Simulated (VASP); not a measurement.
# BIr (P-6m2) in VASP: a series of runs

Runs on BIr. Level: PBEsol. Tasks: relaxation of cell and atoms.

Program: VASP 6.6.1. These are calculated values, not measurements. Logs are shortened: lines on timing, memory, paths and dates and some standing lists are left out, and cuts for length are marked.

## Step 1: The cell of the first run

It takes space group P-6m2 (No. 187, hexagonal). The conventional cell has a = 2.993 Å, b = 2.993 Å, c = 2.677 Å, α = 90.00°, β = 90.00°, γ = 120.00°. Within 3.0 Å of B (site symmetry -6m2) lie 6 Ir at 2.19 Å and 8 B at 2.68 to 2.99 Å. Ir (site symmetry -6m2) has 6 B at 2.19 Å and 8 Ir at 2.68 to 2.99 Å within 3.0 Å.

## Step 2: Relaxation of cell and atoms, PBEsol, target pressure 8 GPa, at which the enthalpy is minimised

File INCAR:

```
PREC = Accurate ; ENCUT = 600
EDIFF = 1E-6 ; ISMEAR = 0
SIGMA = 0.1 ; LREAL = False
LASPH = True ; NELM = 100
ALGO = Normal ; ISIF = 3
LWAVE = False ; LCHARG = False
GGA = PS ; IBRION = 2
NSW = 70 ; EDIFFG = -0.008
PSTRESS = 80.0
```

File KPOINTS:

```
regular mesh
0
Gamma
  15 15 16
```

File POSCAR:

```
BIr
1.0
    2.9930871570      0.0000000000      0.0000000000
   -1.4965435785      2.5920895137      0.0000000000
    0.0000000000      0.0000000000      2.6773312671
B Ir
1 1
Direct
    0.3333333333      0.6666666667      0.5000000000
    0.0000000000      0.0000000000      0.0000000000
```

Potentials or basis: VASP PAW PBE potentials, release 64 (B, Ir).

Run with:

```
cat potpaw_PBE.64/B/POTCAR potpaw_PBE.64/Ir/POTCAR > POTCAR
mpirun -np 1 vasp_std > vasp.out
```

OUTCAR:

```text
PREC = Accurate
   ENCUT = 600
   EDIFF = 1E-6
   ISMEAR = 0
   LREAL = False
   LASPH = True
   NELM = 100
   ISIF = 3
   GGA = PS
   IBRION = 2
   NSW = 70
   EDIFFG = -0.008
   PSTRESS = 80.0

 ion  position               nearest neighbor table
   1  0.333  0.667  0.500-   2 2.19   2 2.19   2 2.19   2 2.19   2 2.19   2 2.19
   2  0.000  0.000  0.000-   1 2.19   1 2.19   1 2.19   1 2.19   1 2.19   1 2.19

  LATTYP: Found a hexagonal cell.
 ALAT       =     2.9930871570
 C/A-ratio  =     0.8945049465

  Lattice vectors:

 A1 = (   2.9930871570,   0.0000000000,   0.0000000000)
 A2 = (  -1.4965435785,   2.5920895137,   0.0000000000)
 A3 = (   0.0000000000,   0.0000000000,   2.6773312671)

Analysis of symmetry for initial positions (statically):
=====================================================================
 Subroutine PRICEL returns:
 Original cell was already a primitive cell.

 Routine SETGRP: Setting up the symmetry group for a
 hexagonal supercell.

 Subroutine GETGRP returns: Found 12 space group operations
 (whereof 12 operations were pure point group operations)
 out of a pool of 24 trial point group operations.

The static configuration has the point symmetry D_3h.

Analysis of symmetry for dynamics (positions and initial velocities):
=====================================================================
 Subroutine PRICEL returns:
 Original cell was already a primitive cell.

 Routine SETGRP: Setting up the symmetry group for a
 hexagonal supercell.

 Subroutine GETGRP returns: Found 12 space group operations
 (whereof 12 operations were pure point group operations)
 out of a pool of 24 trial point group operations.

The dynamic configuration has the point symmetry D_3h.

 Subroutine INISYM returns: Found 12 space group operations
 (whereof 12 operations are pure point group operations),
 and found     1 'primitive' translations

----------------------------------------------------------------------------------------

                                     Primitive cell

  volume of cell :      20.7717

  direct lattice vectors                    reciprocal lattice vectors
     2.993087157  0.000000000  0.000000000     0.334103201  0.192894573  0.000000000
    -1.496543579  2.592089514  0.000000000     0.000000000  0.385789146  0.000000000
     0.000000000  0.000000000  2.677331267     0.000000000  0.000000000  0.373506264

  length of vectors
     2.993087157  2.993087157  2.677331267     0.385789146  0.385789146  0.373506264

  position of ions in fractional coordinates (direct lattice)
     0.333333333  0.666666667  0.500000000
     0.000000000  0.000000000  0.000000000

  ion indices of the primitive-cell ions
   primitive index   ion index
                 1           1
                 2           2

----------------------------------------------------------------------------------------

 KPOINTS: regular mesh

Automatic generation of k-mesh.
 Grid dimensions read from file:
 generate k-points for:   15   15   16

 Generating k-lattice:

  Cartesian coordinates                     Fractional coordinates (reciprocal lattice)
     0.022273547  0.012859638  0.000000000     0.066666667  0.000000000  0.000000000
     0.000000000  0.025719276  0.000000000     0.000000000  0.066666667  0.000000000
     0.000000000  0.000000000  0.023344142     0.000000000  0.000000000  0.062500000

  Length of vectors
     0.025719276  0.025719276  0.023344142

  Shift w.r.t. Gamma in fractional coordinates (k-lattice)
     0.000000000  0.000000000  0.000000000

 Subroutine IBZKPT returns following result:
 ===========================================

 Found    243 irreducible k-points:

 Following reciprocal coordinates:
            Coordinates               Weight
  0.000000  0.000000  0.000000      1.000000
  0.066667  0.000000  0.000000      6.000000
  0.133333  0.000000  0.000000      6.000000
  0.200000  0.000000  0.000000      6.000000
  0.266667  0.000000  0.000000      6.000000
  0.333333  0.000000  0.000000      6.000000
[... 16 lines left out ...]
  0.333333  0.200000  0.000000     12.000000
  0.400000  0.200000  0.000000      6.000000
 [... further k-points ...]
   k-points           NKPTS =    243   k-points in BZ     NKDIM =    243   number of bands    NBANDS=     10
   number of dos      NEDOS =    301   number of ions     NIONS =      2
   total plane-waves  NPLWV =  13824
   dimension x,y,z NGX =    24 NGY =   24 NGZ =   24
   dimension x,y,z NGXF=    48 NGYF=   48 NGZF=   48
   ions per type =               1   1
   NGX,Y,Z   is equivalent  to a cutoff of  13.33, 13.33, 14.90 a.u.
   NGXF,Y,Z  is equivalent  to a cutoff of  26.66, 26.66, 29.81 a.u.
 SYSTEM =  unknown system
   PREC   = accura    normal or accurate (medium, high low for compatibility)
   ISTART =      0    job   : 0-new  1-cont  2-samecut
   ICHARG =      2    charge: 1-file 2-atom 10-const
   ISPIN  =      1    spin polarized calculation?
   LNONCOLLINEAR =      F non collinear calculations
   LSORBIT =      F    spin-orbit coupling
   LASPH  =      T    aspherical Exc in radial PAW
   ENCUT  =  600.0 eV  44.10 Ry    6.64 a.u.   5.98  5.98  5.35*2*pi/ulx,y,z
   NELM   =    100;   NELMIN=  2; NELMDL= -5     # of ELM steps
   EDIFF  = 0.1E-05   stopping-criterion for ELM
   LREAL  =      F    real-space projection
   EDIFFG = -.8E-02   stopping-criterion for IOM
   NSW    =     70    number of steps for IOM
   IBRION =      2    ionic relax: 0-MD 1-quasi-New 2-CG
   NFREE  =      1    steps in history (QN), initial steepest desc. (CG)
   ISIF   =      3    stress and relaxation
   ISYM   =      2    0-nonsym 1-usesym 2-fastsym
   POTIM  = 0.5000    time-step for ionic-motion
   TEBEG  =    0.0;   TEEND  =   0.0 temperature during run
   PSTRESS=   80.0 pullay stress
   NELECT =      12.0000    total number of electrons
   NUPDOWN=      -1.0000    fix difference up-down
   EMIN   =  10.00;   EMAX   =-10.00  energy-range for DOS
   EFERMI =   0.00;   METHOD = LEGACY
   ISMEAR =     0;   SIGMA  =   0.10  broadening in eV -4-tet -1-fermi 0-gaus
   EFERMI_NEDOS =   21; number of points for ismear=-14 and -15
   IALGO  =     38    algorithm
   IMIX   =      4    mixing-type and parameters
     AMIX     =   0.40;   BMIX     =  1.00
     AMIX_MAG =   1.60;   BMIX_MAG =  1.00
  volume/ion in A,a.u.               =      10.39        70.09
  Fermi-wavevector in a.u.,A,eV,Ry     =   1.363467  2.576580 25.293820  1.859043
  Thomas-Fermi vector in A             =   2.489868
   LORBIT       =      0    0 simple, 1 ext, 2 COOP (PROOUT), +10 PAW based schemes
   GGA     = PS    functional components
   LHFCALC =     F    Hartree Fock is set to
   AEXX    =    0.0000 exact exchange contribution
   IVDW    =     0    specifies the selected vdW correction
   LEPSILON=     F    determine dielectric tensor
   LRPA    =     F    only Hartree local field effects (RPA)
 conjugate gradient relaxation of ions
 non-spin polarized calculation
 Gauss-broadening in eV      SIGMA  =   0.10
  energy-cutoff  :      600.00
  volume of cell :       20.77
 maximum number of plane-waves:       714
 NGX is ok and might be reduce to    24
   NGX = 11   NGY = 11   NGZ = 11

--------------------------------------- Ionic step        1  -------------------------------------------

 number of electron      11.9999999 magnetization

 Free energy of the ion-electron system (eV)
  ---------------------------------------------------
  ext. energy  EPLUGINS =         0.00000000
  ---------------------------------------------------
  free energy    TOTEN  =       -17.26897802 eV

  energy without entropy =      -17.26557060  energy(sigma->0) =      -17.26727431

------------------------ aborting loop because EDIFF is reached ----------------------------------------

  FORCE on cell =-STRESS in cart. coord.  units (eV):
  Direction    XX          YY          ZZ          XY          YZ          ZX
  --------------------------------------------------------------------------------------
  -------------------------------------------------------------------------------------
  Total        1.2177203      1.2177203      1.4414740      0.0000000      0.0000000      0.0000000
  in kB       93.9261796     93.9261796    111.1849298      0.0000000      0.0000000      0.0000000
  external PRESSURE =      19.6790964 kB  Pullay stress =      80.0000000 kB

 VOLUME and BASIS-vectors are now :
 -----------------------------------------------------------------------------
  energy-cutoff  :      600.00
  volume of cell :       20.77
      direct lattice vectors                 reciprocal lattice vectors
     2.993087157  0.000000000  0.000000000     0.334103201  0.192894573  0.000000000
    -1.496543579  2.592089514  0.000000000     0.000000000  0.385789146  0.000000000
     0.000000000  0.000000000  2.677331267     0.000000000  0.000000000  0.373506264
[... 84 lines left out ...]
  FREE ENERGIE OF THE ION-ELECTRON SYSTEM (eV)
  ---------------------------------------------------
  free  energy   TOTEN  =       -17.2750455328 eV

  energy  without entropy=      -17.2715475370  energy(sigma->0) =      -17.27329653

  enthalpy is  TOTEN    =       -16.2325609432 eV   P V=        1.0424845896

--------------------------------------- Ionic step        4  -------------------------------------------

 number of electron      11.9999999 magnetization

 Free energy of the ion-electron system (eV)
  ---------------------------------------------------
  ext. energy  EPLUGINS =         0.00000000
  ---------------------------------------------------
  free energy    TOTEN  =       -17.27461556 eV

  energy without entropy =      -17.27108339  energy(sigma->0) =      -17.27284947

 E-fermi :   9.7157     XC(G=0): -13.4532

 val. band max:        9.7126429622   @ k =   0.2667   0.2667   0.3125
 cond. band min:       9.7213337455   @ k =   0.4000   0.2000   0.3750
 fundamental gap:      0.0086907833
 Fermi energy:         9.7156585660

 k-point     1 :       0.0000    0.0000    0.0000
  band No.  band energies     occupation
      1      -3.9993      2.00000
      2       2.9145      2.00000
      3       4.3761      2.00000
      4       4.3761      2.00000
      5       8.5286      2.00000
      6       8.5286      2.00000
      7      12.2301      0.00000
      8      15.5238      0.00000
      9      15.5238      0.00000
     10      18.0689      0.00000

 k-point     2 :       0.0667    0.0000    0.0000
  band No.  band energies     occupation
      1      -3.8907      2.00000
      2       2.9338      2.00000
      3       4.2883      2.00000
      4       4.4761      2.00000
      5       8.2682      2.00000
      6       8.5089      2.00000
      7      12.5714      0.00000
      8      15.2222      0.00000
      9      15.3151      0.00000
     10      18.3343      0.00000
[... 274 lines left out ...]
 k-point    24 :       0.4000    0.2000    0.0000
  band No.  band energies     occupation
      1       0.0968      2.00000
      2       1.6490      2.00000
      3       3.9398      2.00000
      4       5.7046      2.00000
      5       7.5589      2.00000
      6       8.1755      2.00000
      7       8.9032      2.00000
      8      10.8253      0.00000
      9      17.7145      0.00000
     10      22.3628      0.00000

 [... further k-points ...]

------------------------ aborting loop because EDIFF is reached ----------------------------------------

  FORCE on cell =-STRESS in cart. coord.  units (eV):
  Direction    XX          YY          ZZ          XY          YZ          ZX
  --------------------------------------------------------------------------------------
  -------------------------------------------------------------------------------------
  Total        1.0520987      1.0520987      1.0366009      0.0000000     -0.0000000      0.0000000
  in kB       80.7718719     80.7718719     79.5820728      0.0000000     -0.0000000      0.0000000
  external PRESSURE =       0.3752722 kB  Pullay stress =      80.0000000 kB

 VOLUME and BASIS-vectors are now :
 -----------------------------------------------------------------------------
  energy-cutoff  :      600.00
  volume of cell :       20.87
      direct lattice vectors                 reciprocal lattice vectors
     2.995353031  0.000000000  0.000000000     0.333850464  0.192748655  0.000000000
    -1.497676516  2.594051818 -0.000000000     0.000000000  0.385497311  0.000000000
     0.000000000 -0.000000000  2.685840824     0.000000000  0.000000000  0.372322883

 POSITION                                       TOTAL-FORCE (eV/Angst)
 -----------------------------------------------------------------------------------
     -0.00000      1.72937      1.34292        -0.000000      0.000000      0.000000
     -1.49768      2.59405     -0.00000         0.000000     -0.000000      0.000000
 -----------------------------------------------------------------------------------
    total drift:                                0.000000     -0.000000      0.000000

  FREE ENERGIE OF THE ION-ELECTRON SYSTEM (eV)
  ---------------------------------------------------
  free  energy   TOTEN  =       -17.2746155574 eV

  energy  without entropy=      -17.2710833872  energy(sigma->0) =      -17.27284947

  enthalpy is  TOTEN    =       -16.2325708838 eV   P V=        1.0420446736

 reached required accuracy - stopping structural energy minimisation
```

It took 72 s on 1 thread of Intel Xeon 8481C, shared host; peak memory 0.21 GiB.

Results:

```
Free energy                                                : -17.2746 eV
Relaxed volume                                             : 10.43 Å³/atom
Relaxed cell                                               : a = 2.995 Å, b = 2.995 Å, c = 2.686 Å, α = 90.00°, β = 90.00°, γ = 120.00°
Space group after relaxing (to 0.1 Å)                      : P-6m2 (No. 187)
Energy change on relaxing (the run minimises the enthalpy) : -2.8 meV/atom
Ionic steps                                                : 4
Pressure after relaxing                                    : 8.0 GPa
Band gap on the k mesh                                     : zero (bands 6 and 7 overlap by 1.30 eV)
```

The path:
```
step  energy change (eV)  largest force (eV/Å)  pressure (GPa)  volume (Å³)
   1              0.0000                0.0000            9.97        20.77
   2             -0.0149                0.0000            2.85        21.16
   3             -0.0061                0.0000            7.93        20.88
   4             -0.0056                0.0000            8.04        20.87
```

Final structure:
```
B Ir
1.0
     2.99535    0.00000    0.00000
    -1.49768    2.59405    0.00000
     0.00000    0.00000    2.68584
B Ir
1 1
Cartesian
  0.0000 1.7294 1.3429
  -1.4977 2.5941 0.0000
```

Caveat: the cell is relaxed towards a set pressure, so the run minimises the enthalpy, not the energy; the PAW data sets were made with another functional, which shifts forces and pressure a little; spin-orbit coupling is left out, which moves the levels of the heavy elements.

## Step 3: Relaxation of cell and atoms, PBEsol, target pressure -3 GPa, at which the enthalpy is minimised

This run uses another cell than the first one, of 10.94 Å³/atom.

File INCAR:

```
SYSTEM = BIr
  ALGO = Normal
  EDIFF = 1E-6
  EDIFFG = -0.008
  ENCUT = 600
  GGA = PS
  IBRION = 2
  ISIF = 3
  ISMEAR = 0
  LASPH = .True.
  LCHARG = .False.
  LREAL = .False.
  LWAVE = .False.
  NELM = 100
  NSW = 70
  PREC = Accurate
  PSTRESS = -30.0
  SIGMA = 0.1
```

File KPOINTS:

```
k-points
0
Gamma
  15 15 16
  0 0 0
```

File POSCAR:

```
BIr
1.0
    3.0472528818      0.0000000000      0.0000000000
   -1.5236264409      2.6389984074      0.0000000000
    0.0000000000      0.0000000000      2.7209784950
B Ir
1 1
Direct
    0.3333333333      0.6666666667      0.5000000000
    0.0000000000      0.0000000000      0.0000000000
```

Potentials or basis: VASP PAW PBE potentials, release 64 (B, Ir).

Run with:

```
cat potpaw_PBE.64/B/POTCAR potpaw_PBE.64/Ir/POTCAR > POTCAR
mpirun -np 1 vasp_std > vasp.out
```

Wall time 62 s (1 thread of Intel Xeon 8481C, shared host); peak memory 0.22 GiB.

It converged, with:

| Property | Result |
| --- | --- |
| Free energy | -17.2850 eV |
| Relaxed volume | 10.79 Å³/atom |
| Relaxed cell | a = 3.035 Å, b = 3.035 Å, c = 2.703 Å, α = 90.00°, β = 90.00°, γ = 120.00° |
| Space group after relaxing (to 0.1 Å) | P-6m2 (No. 187) |
| Energy change on relaxing (the run minimises the enthalpy) | -5.4 meV/atom |
| Ionic steps | 3 |
| Pressure after relaxing | -3.1 GPa |
| Band gap on the k mesh | zero (bands 6 and 7 overlap by 1.24 eV) |

The path:
| step | energy change (eV) | largest force (eV/Å) | pressure (GPa) | volume (Å³) |
| --- | --- | --- | --- | --- |
| 1 | 0.0000 | 0.0000 | -7.71 | 21.88 |
| 2 | 0.0027 | 0.0000 | 8.83 | 20.88 |
| 3 | -0.0108 | 0.0000 | -3.06 | 21.57 |

Final structure:
```
CELL_PARAMETERS angstrom
3.03548 0.00000 0.00000
-1.51774 2.62880 0.00000
0.00000 0.00000 2.70330
ATOMIC_POSITIONS crystal
B 0.33333 0.66667 0.50000
Ir 0.00000 0.00000 0.00000
```

Levels at points of the mesh, in eV from the Fermi level:
```csv
k point,band 4,band 5,band 6,band 7,band 8,band 9
"(0.00, 0.00, 0.00)",-5.09,-1.09,-1.09,2.68,5.72,5.72
"(0.00, 0.00, 0.50)",-4.52,-3.42,-3.42,1.63,4.67,4.67
```

Caveat: the cell is relaxed towards a set pressure, so the run minimises the enthalpy, not the energy; the PAW data sets were made with another functional, which shifts forces and pressure a little; spin-orbit coupling is left out, which moves the levels of the heavy elements.
